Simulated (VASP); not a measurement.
# Rb (Im-3m) in VASP: single point with B3LYP

Aim: the single point of Rb with B3LYP.

Program: VASP 6.6.1. These are calculated values, not measurements. Logs are shortened: lines on timing, memory, paths and dates and some standing lists are left out, and cuts for length are marked.

## 1. The cell of the first run

The structure is cubic, space group Im-3m (No. 229). Conventional cell: a = 5.585 Å, b = 5.585 Å, c = 5.585 Å, α = 90.00°, β = 90.00°, γ = 90.00°.

## 2. Single point, B3LYP

Contents of POSCAR:

```
Rb
1.0
   -2.7925000000      2.7925000000      2.7925000000
    2.7925000000     -2.7925000000      2.7925000000
    2.7925000000      2.7925000000     -2.7925000000
Rb
1
Direct
    0.0000000000      0.0000000000      0.0000000000
```

Contents of INCAR.step1:

```
PREC     = Accurate       # precision mode
ENCUT    = 520            # plane-wave cutoff, eV
EDIFF    = 1E-5           # SCF threshold, eV
ISMEAR   = -1             # smearing method
SIGMA    = 0.05           # smearing width, eV
LREAL    = F              # projectors in reciprocal space
LASPH    = T              # aspherical terms in the spheres
NELM     = 100            # most SCF steps
ALGO     = Normal         # electronic algorithm
ISIF     = 2              # what is computed and relaxed
LWAVE    = T              # write WAVECAR
NBANDS   = 10             # bands
GGA      = PE             # functional
LUSENCCL = F
```

Contents of INCAR.step2:

```
PREC     = Accurate       # precision mode
ENCUT    = 520            # plane-wave cutoff, eV
EDIFF    = 1E-7           # SCF threshold, eV
ISMEAR   = -1             # smearing method
SIGMA    = 0.05           # smearing width, eV
LREAL    = F              # projectors in reciprocal space
LASPH    = T              # aspherical terms in the spheres
NELM     = 100            # most SCF steps
ALGO     = Normal         # electronic algorithm
ISIF     = 2              # what is computed and relaxed
LWAVE    = F              # write WAVECAR
LCHARG   = T              # write CHGCAR
GGA      = B3             # functional
LHFCALC  = T              # exact exchange
AEXX     = 0.2            # exact-exchange fraction
AGGAX    = 0.72         
AGGAC    = 0.81         
ALDAC    = 0.19         
PRECFOCK = Normal       
LELF     = T              # ELF
LVHAR    = T            
NBANDS   = 10             # bands
ISTART   = 1            
LUSENCCL = F
```

Contents of KPOINTS:

```
regular mesh
0
Gamma
  6 6 6
```

Potentials or basis: VASP PAW PBE potentials, release 64 (Rb_sv).

On the command line:

```sh
> cat potpaw_PBE.64/Rb_sv/POTCAR > POTCAR
> cp INCAR.step1 INCAR
> mpirun -np 1 vasp_std > vasp.out
> cp INCAR.step2 INCAR
> mpirun -np 1 vasp_std > vasp.out
```

OUTCAR:

```text
PREC = Accurate
   ENCUT = 520
   EDIFF = 1E-7
   ISMEAR = -1
   LREAL = F
   LASPH = T
   NELM = 100
   ISIF = 2
   GGA = B3
   LHFCALC = T
   AEXX = 0.2
   PRECFOCK = Normal
   ISTART = 1

 ion  position               nearest neighbor table
   1  0.000  0.000  0.000-

  LATTYP: Found a body centered cubic cell.
 ALAT       =     5.5850000000

  Lattice vectors:

 A1 = (  -2.7925000000,   2.7925000000,   2.7925000000)
 A2 = (   2.7925000000,  -2.7925000000,   2.7925000000)
 A3 = (   2.7925000000,   2.7925000000,  -2.7925000000)

Analysis of symmetry for initial positions (statically):
=====================================================================
 Subroutine PRICEL returns:
 Original cell was already a primitive cell.

 Routine SETGRP: Setting up the symmetry group for a
 body centered cubic supercell.

 Subroutine GETGRP returns: Found 48 space group operations
 (whereof 48 operations were pure point group operations)
 out of a pool of 48 trial point group operations.

The static configuration has the point symmetry O_h .

Analysis of symmetry for dynamics (positions and initial velocities):
=====================================================================
 Subroutine PRICEL returns:
 Original cell was already a primitive cell.

 Routine SETGRP: Setting up the symmetry group for a
 body centered cubic supercell.

 Subroutine GETGRP returns: Found 48 space group operations
 (whereof 48 operations were pure point group operations)
 out of a pool of 48 trial point group operations.

The dynamic configuration has the point symmetry O_h .

 Subroutine INISYM returns: Found 48 space group operations
 (whereof 48 operations are pure point group operations),
 and found     1 'primitive' translations

----------------------------------------------------------------------------------------

                                     Primitive cell

  volume of cell :      87.1043

  direct lattice vectors                    reciprocal lattice vectors
    -2.792500000  2.792500000  2.792500000     0.000000000  0.179051030  0.179051030
     2.792500000 -2.792500000  2.792500000     0.179051030  0.000000000  0.179051030
     2.792500000  2.792500000 -2.792500000     0.179051030  0.179051030  0.000000000

  length of vectors
     4.836751880  4.836751880  4.836751880     0.253216394  0.253216394  0.253216394

  position of ions in fractional coordinates (direct lattice)
     0.000000000  0.000000000  0.000000000

[... 78 lines left out ...]
   NUPDOWN=      -1.0000    fix difference up-down
   EMIN   =  10.00;   EMAX   =-10.00  energy-range for DOS
   EFERMI =   0.00;   METHOD = LEGACY
   ISMEAR =    -1;   SIGMA  =   0.05  broadening in eV -4-tet -1-fermi 0-gaus
   EFERMI_NEDOS =   21; number of points for ismear=-14 and -15
   IALGO  =     38    algorithm
   IMIX   =      1    mixing-type and parameters
     AMIX     =   0.40;   BMIX     =  1.00
     AMIX_MAG =   1.60;   BMIX_MAG =  1.00
  volume/ion in A,a.u.               =      87.10       587.81
  Fermi-wavevector in a.u.,A,eV,Ry     =   0.768203  1.451693  8.029279  0.590135
  Thomas-Fermi vector in A             =   1.868925
   LORBIT       =      0    0 simple, 1 ext, 2 COOP (PROOUT), +10 PAW based schemes
   GGA     = B3    functional components
   LHFCALC =     T    Hartree Fock is set to
   PRECFOCK=normal    Normal, Fast or Accurate (Low or Medium for compatibility)
   ENCUT4O =  -1.0   cutoff for four orbital integrals eV
   NKREDX  =     1    reduce k-point grid by
   NKREDY  =     1    reduce k-point grid by
   NKREDZ  =     1    reduce k-point grid by
   AEXX    =    0.2000 exact exchange contribution
   HFSCREEN=    0.0000 screening length (either q_TF or 0.3 A-1)
   HFSCREENC=   0.0000 screening length for correlation (either q_TF or 0.3 A-1)
   ENCUTFOCK=  -1.0 apply spherical cutoff to Coloumb kernel
   IVDW    =     0    specifies the selected vdW correction
   LEPSILON=     F    determine dielectric tensor
   LRPA    =     F    only Hartree local field effects (RPA)
 non-spin polarized calculation
  energy-cutoff  :      520.00
  volume of cell :       87.10
 maximum number of plane-waves:      2382
  NGX = 28; NGY = 28; NGZ = 28

 number of electron       9.0000000 magnetization

 Free energy of the ion-electron system (eV)
  ---------------------------------------------------
  ext. energy  EPLUGINS =         0.00000000
  ---------------------------------------------------
  free energy    TOTEN  =        -0.79418649 eV

  energy without entropy =       -0.77894038  energy(sigma->0) =       -0.78656343

 E-fermi :   0.4347     XC(G=0):  -4.4617

 val. band max:       -0.0025250447   @ k =   0.1667   0.1667   0.1667
 cond. band min:       0.4472982773   @ k =   0.3333   0.1667   0.0000
 fundamental gap:      0.4498233221
 Fermi energy:         0.4347268956

 k-point     1 :       0.0000    0.0000    0.0000
  band No.  band energies     occupation
      1     -31.0067      2.00000
      2     -14.1263      2.00000
      3     -14.1263      2.00000
      4     -14.1263      2.00000
      5      -2.2820      2.00000
      6       4.5641      0.00000
      7       4.5641      0.00000
      8       4.5641      0.00000
      9       5.5714      0.00000
     10       5.5714      0.00000
[... 183 lines left out ...]
 k-point    16 :       0.5000    0.5000    0.5000
  band No.  band energies     occupation
      1     -30.9968      2.00000
      2     -14.2081      2.00000
      3     -14.2081      2.00000
      4     -14.2081      2.00000
      5       2.0784      0.00000
      6       2.0784      0.00000
      7       4.2470      0.00000
      8       4.2470      0.00000
      9       4.2470      0.00000
     10       5.7369      0.00000

------------------------ aborting loop because EDIFF is reached ----------------------------------------

  FORCE on cell =-STRESS in cart. coord.  units (eV):
  Direction    XX          YY          ZZ          XY          YZ          ZX
  --------------------------------------------------------------------------------------
  -------------------------------------------------------------------------------------
  Total        0.1512962      0.1512962      0.1512962      0.0000000     -0.0000000      0.0000000
  in kB        2.7829097      2.7829097      2.7829097      0.0000000     -0.0000000      0.0000000
  external PRESSURE =       2.7829097 kB  Pullay stress =       0.0000000 kB

 VOLUME and BASIS-vectors are now :
 -----------------------------------------------------------------------------
  energy-cutoff  :      520.00
  volume of cell :       87.10
      direct lattice vectors                 reciprocal lattice vectors
    -2.792500000  2.792500000  2.792500000     0.000000000  0.179051030  0.179051030
     2.792500000 -2.792500000  2.792500000     0.179051030  0.000000000  0.179051030
     2.792500000  2.792500000 -2.792500000     0.179051030  0.179051030  0.000000000

 POSITION                                       TOTAL-FORCE (eV/Angst)
 -----------------------------------------------------------------------------------
      0.00000      0.00000      0.00000         0.000000     -0.000000      0.000000
 -----------------------------------------------------------------------------------
    total drift:                                0.000000     -0.000000     -0.000000

  FREE ENERGIE OF THE ION-ELECTRON SYSTEM (eV)
  ---------------------------------------------------
  free  energy   TOTEN  =        -0.7941864927 eV

  energy  without entropy=       -0.7789403752  energy(sigma->0) =       -0.78656343
```

OUTCAR.step1:

```text
PREC = Accurate
   ENCUT = 520
   EDIFF = 1E-5
   ISMEAR = -1
   LREAL = F
[... 412 lines left out ...]

 POSITION                                       TOTAL-FORCE (eV/Angst)
 -----------------------------------------------------------------------------------
      0.00000      0.00000      0.00000         0.000000     -0.000000      0.000000
 -----------------------------------------------------------------------------------
    total drift:                               -0.000000     -0.000000      0.000000

  FREE ENERGIE OF THE ION-ELECTRON SYSTEM (eV)
  ---------------------------------------------------
  free  energy   TOTEN  =        -0.9254886452 eV

  energy  without entropy=       -0.9096965309  energy(sigma->0) =       -0.91759259
```

OSZICAR.step1:

```text
N       E                     dE             d eps       ncg     rms          rms(c)
DAV:   1     0.455811402668E+02    0.45581E+02   -0.33968E+03   320   0.668E+02
DAV:   2     0.228641731247E+01   -0.43295E+02   -0.42333E+02   354   0.123E+02
DAV:   3    -0.791876035601E+00   -0.30783E+01   -0.30738E+01   400   0.342E+01
DAV:   4    -0.921282264636E+00   -0.12941E+00   -0.12933E+00   448   0.662E+00
DAV:   5    -0.924180639845E+00   -0.28984E-02   -0.28983E-02   428   0.863E-01    0.132E+00
DAV:   6    -0.924559549378E+00   -0.37891E-03   -0.21570E-03   470   0.265E-01    0.795E-01
DAV:   7    -0.925367974205E+00   -0.80842E-03   -0.31888E-03   362   0.322E-01    0.497E-02
DAV:   8    -0.925474785756E+00   -0.10681E-03   -0.11547E-04   372   0.826E-02    0.215E-02
DAV:   9    -0.925488931597E+00   -0.14146E-04   -0.15703E-05   392   0.305E-02    0.500E-03
DAV:  10    -0.925488645200E+00    0.28640E-06   -0.38555E-06   194   0.114E-02
   1 F= -.92548865E+00 E0= -.91759259E+00  d E =-.157921E-01
```

Run time: 44 min. Hardware: 1 × NVIDIA H100 80GB with 1 thread of AMD EPYC 7R13 (Zen 3), shared host; peak memory 1.3 GiB.

What came out:

```yaml
Free_energy: -0.7942 eV
Pressure: 0.3 GPa
Band_gap_on_the_k_mesh: zero (an odd number of electrons rules out a gap without spin polarisation)
```

Caveat: the PAW data sets were made with another functional, which shifts forces and pressure a little.

The gap in the log of VASP goes by the Fermi energy; the results here count the filled bands.